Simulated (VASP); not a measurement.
# YIn5Rh (P4/mmm) in VASP: relaxation of cell and atoms with r2SCAN+rVV10

Aim: the relaxation of cell and atoms of YIn5Rh with r2SCAN+rVV10.

Program: VASP 6.6.1. These are calculated values, not measurements. Logs are shortened: lines on timing, memory, paths and dates and some standing lists are left out, and cuts for length are marked.

## 1. The cell of the first run

It takes space group P4/mmm (No. 123, tetragonal). The conventional cell has a = 4.638 Å, b = 4.638 Å, c = 7.443 Å, α = 90.00°, β = 90.00°, γ = 90.00°. Y (site symmetry 4/mmm) has 12 In at 3.23 to 3.28 Å and 2 Rh at 3.72 Å within 4.2 Å. Within 3.6 Å of In (site symmetry 2mm) lie 2 Rh at 2.75 Å and 7 In at 2.96 to 3.28 Å and 2 Y at 3.23 Å. In (site symmetry 4/mmm) has 8 In at 3.23 Å and 4 Y at 3.28 Å within 4.2 Å. Within 3.6 Å of Rh (site symmetry 4/mmm) lie 8 In at 2.75 Å.

## 2. Relaxation of cell and atoms, r2SCAN+rVV10

File POSCAR:

```
YIn5Rh
1.0
    4.6378170800      0.0000000000      0.0000000000
    0.0000000000      4.6378170800      0.0000000000
    0.0000000000      0.0000000000      7.4429290900
Y In Rh
1 5 1
Direct
    0.0000000000      0.0000000000      0.0000000000
    0.0000000000      0.5000000000      0.3014319100
    0.0000000000      0.5000000000      0.6985680900
    0.5000000000      0.0000000000      0.3014319100
    0.5000000000      0.0000000000      0.6985680900
    0.5000000000      0.5000000000      0.0000000000
    0.0000000000      0.0000000000      0.5000000000
```

File INCAR.step1:

```
PREC = Accurate ; ENCUT = 600
ISMEAR = 0 ; SIGMA = 0.1
LREAL = F ; LASPH = T
NELM = 100 ; GGA = PE
ALGO = Normal ; EDIFF = 1E-4
LWAVE = T ; LCHARG = F
KPAR = 4
```

File INCAR.step2:

```
PREC = Accurate ; ENCUT = 600
EDIFF = 1E-6 ; ISMEAR = 0
SIGMA = 0.1 ; LREAL = F
LASPH = T ; NELM = 100
ALGO = Normal ; ISIF = 3
LWAVE = F ; LCHARG = F
METAGGA = R2SCAN ; LMIXTAU = T
LUSE_VDW = T ; IVDW_NL = 2
BPARAM = 11.95 ; CPARAM = 0.0093
IBRION = 2 ; NSW = 80
EDIFFG = -0.005 ; ISTART = 1
KPAR = 4
```

File KPOINTS:

```
Automatic mesh
0
Gamma
  6 6 4
```

Potentials or basis: VASP PAW PBE potentials, release 64 (Y_sv, In_d, Rh_pv).

Run with:

```
$ cat potpaw_PBE.64/Y_sv/POTCAR potpaw_PBE.64/In_d/POTCAR potpaw_PBE.64/Rh_pv/POTCAR > POTCAR
$ cp INCAR.step1 INCAR
$ mpirun -np 4 vasp_std > vasp.out
$ cp INCAR.step2 INCAR
$ mpirun -np 4 vasp_std > vasp.out
```

OUTCAR:

```text
PREC = Accurate
   ENCUT = 600
   EDIFF = 1E-6
   ISMEAR = 0
   LREAL = F
   LASPH = T
   NELM = 100
   ISIF = 3
   METAGGA = R2SCAN
   IVDW_NL = 2
   BPARAM = 11.95
   IBRION = 2
   NSW = 80
   EDIFFG = -0.005
   ISTART = 1

 ion  position               nearest neighbor table
   1  0.000  0.000  0.000-   2 3.23   3 3.23   4 3.23   5 3.23   2 3.23   3 3.23   4 3.23   5 3.23
                             6 3.28   6 3.28   6 3.28   6 3.28   7 3.72   7 3.72
   2  0.000  0.500  0.301-   7 2.75   7 2.75   3 2.96   1 3.23   1 3.23   6 3.23   6 3.23   4 3.28
                             4 3.28   4 3.28   4 3.28
   3  0.000  0.500  0.699-   7 2.75   7 2.75   2 2.96   1 3.23   1 3.23   6 3.23   6 3.23   5 3.28
                             5 3.28   5 3.28   5 3.28
   4  0.500  0.000  0.301-   7 2.75   7 2.75   5 2.96   1 3.23   6 3.23   1 3.23   6 3.23   2 3.28
                             2 3.28   2 3.28   2 3.28
   5  0.500  0.000  0.699-   7 2.75   7 2.75   4 2.96   1 3.23   6 3.23   1 3.23   6 3.23   3 3.28
                             3 3.28   3 3.28   3 3.28
   6  0.500  0.500  0.000-   2 3.23   3 3.23   4 3.23   5 3.23   4 3.23   5 3.23   2 3.23   3 3.23
                             1 3.28   1 3.28   1 3.28   1 3.28
   7  0.000  0.000  0.500-   2 2.75   3 2.75   4 2.75   5 2.75   2 2.75   3 2.75   4 2.75   5 2.75
                             1 3.72   1 3.72

  LATTYP: Found a simple tetragonal cell.
 ALAT       =     4.6378170800
 C/A-ratio  =     1.6048345507

  Lattice vectors:

 A1 = (   4.6378170800,   0.0000000000,   0.0000000000)
 A2 = (   0.0000000000,   4.6378170800,   0.0000000000)
 A3 = (   0.0000000000,   0.0000000000,   7.4429290900)

Analysis of symmetry for initial positions (statically):
=====================================================================
 Subroutine PRICEL returns:
 Original cell was already a primitive cell.

 Routine SETGRP: Setting up the symmetry group for a
 simple tetragonal supercell.

 Subroutine GETGRP returns: Found 16 space group operations
 (whereof 16 operations were pure point group operations)
 out of a pool of 16 trial point group operations.

The static configuration has the point symmetry D_4h.

Analysis of symmetry for dynamics (positions and initial velocities):
=====================================================================
 Subroutine PRICEL returns:
 Original cell was already a primitive cell.

 Routine SETGRP: Setting up the symmetry group for a
 simple tetragonal supercell.

 Subroutine GETGRP returns: Found 16 space group operations
 (whereof 16 operations were pure point group operations)
 out of a pool of 16 trial point group operations.

The dynamic configuration has the point symmetry D_4h.

 Subroutine INISYM returns: Found 16 space group operations
 (whereof 16 operations are pure point group operations),
 and found     1 'primitive' translations

----------------------------------------------------------------------------------------

                                     Primitive cell

  volume of cell :     160.0925

  direct lattice vectors                    reciprocal lattice vectors
     4.637817080  0.000000000  0.000000000     0.215618681  0.000000000  0.000000000
     0.000000000  4.637817080  0.000000000     0.000000000  0.215618681  0.000000000
     0.000000000  0.000000000  7.442929090     0.000000000  0.000000000  0.134355707

  length of vectors
     4.637817080  4.637817080  7.442929090     0.215618681  0.215618681  0.134355707

  position of ions in fractional coordinates (direct lattice)
     0.000000000  0.000000000  0.000000000
     0.000000000  0.500000000  0.301431910
     0.000000000  0.500000000  0.698568090
     0.500000000  0.000000000  0.301431910
     0.500000000  0.000000000  0.698568090
     0.500000000  0.500000000  0.000000000
     0.000000000  0.000000000  0.500000000

  ion indices of the primitive-cell ions
   primitive index   ion index
                 1           1
                 2           2
                 3           3
                 4           4
                 5           5
                 6           6
                 7           7

----------------------------------------------------------------------------------------

 KPOINTS: Automatic mesh

Automatic generation of k-mesh.
 Grid dimensions read from file:
 generate k-points for:    6    6    4

 Generating k-lattice:

  Cartesian coordinates                     Fractional coordinates (reciprocal lattice)
     0.035936447  0.000000000  0.000000000     0.166666667  0.000000000  0.000000000
     0.000000000  0.035936447  0.000000000     0.000000000  0.166666667  0.000000000
     0.000000000  0.000000000  0.033588927     0.000000000  0.000000000  0.250000000

  Length of vectors
     0.035936447  0.035936447  0.033588927

  Shift w.r.t. Gamma in fractional coordinates (k-lattice)
     0.000000000  0.000000000  0.000000000

 Subroutine IBZKPT returns following result:
 ===========================================

 Found     30 irreducible k-points:

 Following reciprocal coordinates:
            Coordinates               Weight
  0.000000  0.000000  0.000000      1.000000
  0.166667  0.000000  0.000000      4.000000
  0.333333  0.000000  0.000000      4.000000
  0.500000  0.000000  0.000000      2.000000
  0.166667  0.166667  0.000000      4.000000
  0.333333  0.166667  0.000000      8.000000
[... 16 lines left out ...]
  0.333333  0.000000  0.500000      4.000000
  0.500000  0.000000  0.500000      2.000000
 [... further k-points ...]
   k-points           NKPTS =     30   k-points in BZ     NKDIM =     30   number of bands    NBANDS=     54
   number of dos      NEDOS =    301   number of ions     NIONS =      7
   total plane-waves  NPLWV =  96000
   dimension x,y,z NGX =    40 NGY =   40 NGZ =   60
   dimension x,y,z NGXF=    80 NGYF=   80 NGZF=  120
   ions per type =               1   5   1
   NGX,Y,Z   is equivalent  to a cutoff of  14.34, 14.34, 13.40 a.u.
   NGXF,Y,Z  is equivalent  to a cutoff of  28.68, 28.68, 26.80 a.u.
 SYSTEM =  unknown system
   PREC   = accura    normal or accurate (medium, high low for compatibility)
   ISTART =      1    job   : 0-new  1-cont  2-samecut
   ICHARG =      0    charge: 1-file 2-atom 10-const
   ISPIN  =      1    spin polarized calculation?
   LNONCOLLINEAR =      F non collinear calculations
   LSORBIT =      F    spin-orbit coupling
   LASPH  =      T    aspherical Exc in radial PAW
   ENCUT  =  600.0 eV  44.10 Ry    6.64 a.u.   9.26  9.26 14.87*2*pi/ulx,y,z
   NELM   =    100;   NELMIN=  2; NELMDL=  0     # of ELM steps
   EDIFF  = 0.1E-05   stopping-criterion for ELM
   LREAL  =      F    real-space projection
   EDIFFG = -.5E-02   stopping-criterion for IOM
   NSW    =     80    number of steps for IOM
   IBRION =      2    ionic relax: 0-MD 1-quasi-New 2-CG
   NFREE  =      1    steps in history (QN), initial steepest desc. (CG)
   ISIF   =      3    stress and relaxation
   ISYM   =      2    0-nonsym 1-usesym 2-fastsym
   POTIM  = 0.5000    time-step for ionic-motion
   TEBEG  =    0.0;   TEEND  =   0.0 temperature during run
   PSTRESS=    0.0 pullay stress
   NELECT =      91.0000    total number of electrons
   NUPDOWN=      -1.0000    fix difference up-down
   EMIN   =  10.00;   EMAX   =-10.00  energy-range for DOS
   EFERMI =   0.00;   METHOD = LEGACY
   ISMEAR =     0;   SIGMA  =   0.10  broadening in eV -4-tet -1-fermi 0-gaus
   EFERMI_NEDOS =   21; number of points for ismear=-14 and -15
   IALGO  =     38    algorithm
   IMIX   =      4    mixing-type and parameters
     AMIX     =   0.40;   BMIX     =  1.00
     AMIX_MAG =   1.60;   BMIX_MAG =  1.00
  volume/ion in A,a.u.               =      22.87       154.34
  Fermi-wavevector in a.u.,A,eV,Ry     =   1.356120  2.562696 25.021966  1.839063
  Thomas-Fermi vector in A             =   2.483150
   LORBIT       =      0    0 simple, 1 ext, 2 COOP (PROOUT), +10 PAW based schemes
   METAGGA = R2SCAN    functional components
   LHFCALC =     F    Hartree Fock is set to
   AEXX    =    0.0000 exact exchange contribution
   IVDW_NL    =     2    kernel type
   BPARAM     =11.9500
   IVDW    =     0    specifies the selected vdW correction
   LEPSILON=     F    determine dielectric tensor
   LRPA    =     F    only Hartree local field effects (RPA)
 conjugate gradient relaxation of ions
 non-spin polarized calculation
 Gauss-broadening in eV      SIGMA  =   0.10
  energy-cutoff  :      600.00
  volume of cell :      160.09
 maximum number of plane-waves:      5384
 NGX is ok and might be reduce to    40
   NGX = 19   NGY = 19   NGZ = 29

--------------------------------------- Ionic step        1  -------------------------------------------

 number of electron      91.0000006 magnetization

 Free energy of the ion-electron system (eV)
  ---------------------------------------------------
  ext. energy  EPLUGINS =         0.00000000
  ---------------------------------------------------
  free energy    TOTEN  =      -158.79582744 eV

  energy without entropy =     -158.78718009  energy(sigma->0) =     -158.79150376

------------------------ aborting loop because EDIFF is reached ----------------------------------------

  FORCE on cell =-STRESS in cart. coord.  units (eV):
  Direction    XX          YY          ZZ          XY          YZ          ZX
  --------------------------------------------------------------------------------------
  -------------------------------------------------------------------------------------
  Total       -1.0778525     -1.0778525     -1.1227085      0.0000000      0.0000000      0.0000000
  in kB      -10.7869539    -10.7869539    -11.2358637      0.0000000      0.0000000      0.0000000
  external PRESSURE =     -10.9365905 kB  Pullay stress =       0.0000000 kB
[... 149 lines left out ...]
  energy  without entropy=     -158.7950127694  energy(sigma->0) =     -158.79920217

--------------------------------------- Ionic step        5  -------------------------------------------

 number of electron      90.9999988 magnetization

 Free energy of the ion-electron system (eV)
  ---------------------------------------------------
  ext. energy  EPLUGINS =         0.00000000
  ---------------------------------------------------
  free energy    TOTEN  =      -158.80345946 eV

  energy without entropy =     -158.79512557  energy(sigma->0) =     -158.79929252

 E-fermi :   8.2467     XC(G=0): -11.8252

 val. band max:        8.2053595757   @ k =   0.5000   0.1667   0.5000
 cond. band min:       8.3109010211   @ k =   0.5000   0.1667   0.2500
 fundamental gap:      0.1055414454
 Fermi energy:         8.2466857983

 k-point     1 :       0.0000    0.0000    0.0000
  band No.  band energies     occupation
      1     -39.3535      2.00000
      2     -39.3535      2.00000
      3     -39.3181      2.00000
      4     -36.1636      2.00000
      5     -15.5680      2.00000
      6     -15.5625      2.00000
[... 1357 lines left out ...]
     53      11.8398      0.00000
     54      11.8439      0.00000

 [... further k-points ...]
[... 5 lines left out ...]
  --------------------------------------------------------------------------------------
  -------------------------------------------------------------------------------------
  Total        0.0170863      0.0170863     -0.0288475      0.0000000      0.0000000      0.0000000
  in kB        0.1733591      0.1733591     -0.2926897      0.0000000      0.0000000      0.0000000
  external PRESSURE =       0.0180095 kB  Pullay stress =       0.0000000 kB
[... 22 lines left out ...]
  FREE ENERGIE OF THE ION-ELECTRON SYSTEM (eV)
  ---------------------------------------------------
  free  energy   TOTEN  =      -158.8034594593 eV

  energy  without entropy=     -158.7951255720  energy(sigma->0) =     -158.79929252

 reached required accuracy - stopping structural energy minimisation
```

Wall time 16 min (4 MPI ranks of Intel Xeon 6975P-C (Granite Rapids), shared host); peak memory 0.88 GiB.

Results:

```yaml
Free_energy: -158.8035 eV
Relaxed_volume: 22.56 Å³/atom
Relaxed_cell: a = 4.616 Å, b = 4.616 Å, c = 7.411 Å, α = 90.00°, β = 90.00°, γ = 90.00°
Space_group_after_relaxing_to_0.05_Å: P4/mmm (No. 123)
Energy_gained_by_relaxing: 1.1 meV/atom
Ionic_steps: 5
Pressure_after_relaxing: 0.0 GPa
```

Forces on the atoms (eV/Å):
```
Y    0.000  0.000  0.000
In   0.000  0.000 -0.002
In   0.000  0.000  0.002
In   0.000  0.000 -0.002
In   0.000  0.000  0.002
In   0.000  0.000  0.000
Rh   0.000  0.000  0.000
```

The path:
```csv
step,energy change (eV),largest force (eV/Å),pressure (GPa),volume (Å³)
1,0.0000,0.0107,-1.09,160.09
2,-0.0034,0.0754,0.84,156.50
3,-0.0073,0.0487,0.00,158.00
4,-0.0076,0.0210,0.00,157.95
5,-0.0076,0.0023,0.00,157.91
```

Final structure:
```
Y In Rh
1.0
     4.61609    0.00000    0.00000
     0.00000    4.61609    0.00000
     0.00000    0.00000    7.41078
Y In Rh
1 5 1
Direct
  0.00000 0.00000 0.00000
  0.00000 0.50000 0.30089
  0.00000 0.50000 0.69911
  0.50000 0.00000 0.30089
  0.50000 0.00000 0.69911
  0.50000 0.50000 0.00000
  0.00000 0.00000 0.50000
```

Caveat: the PAW data sets were made with another functional, which shifts forces and pressure a little; spin-orbit coupling is left out, which moves the levels of the heavy elements.
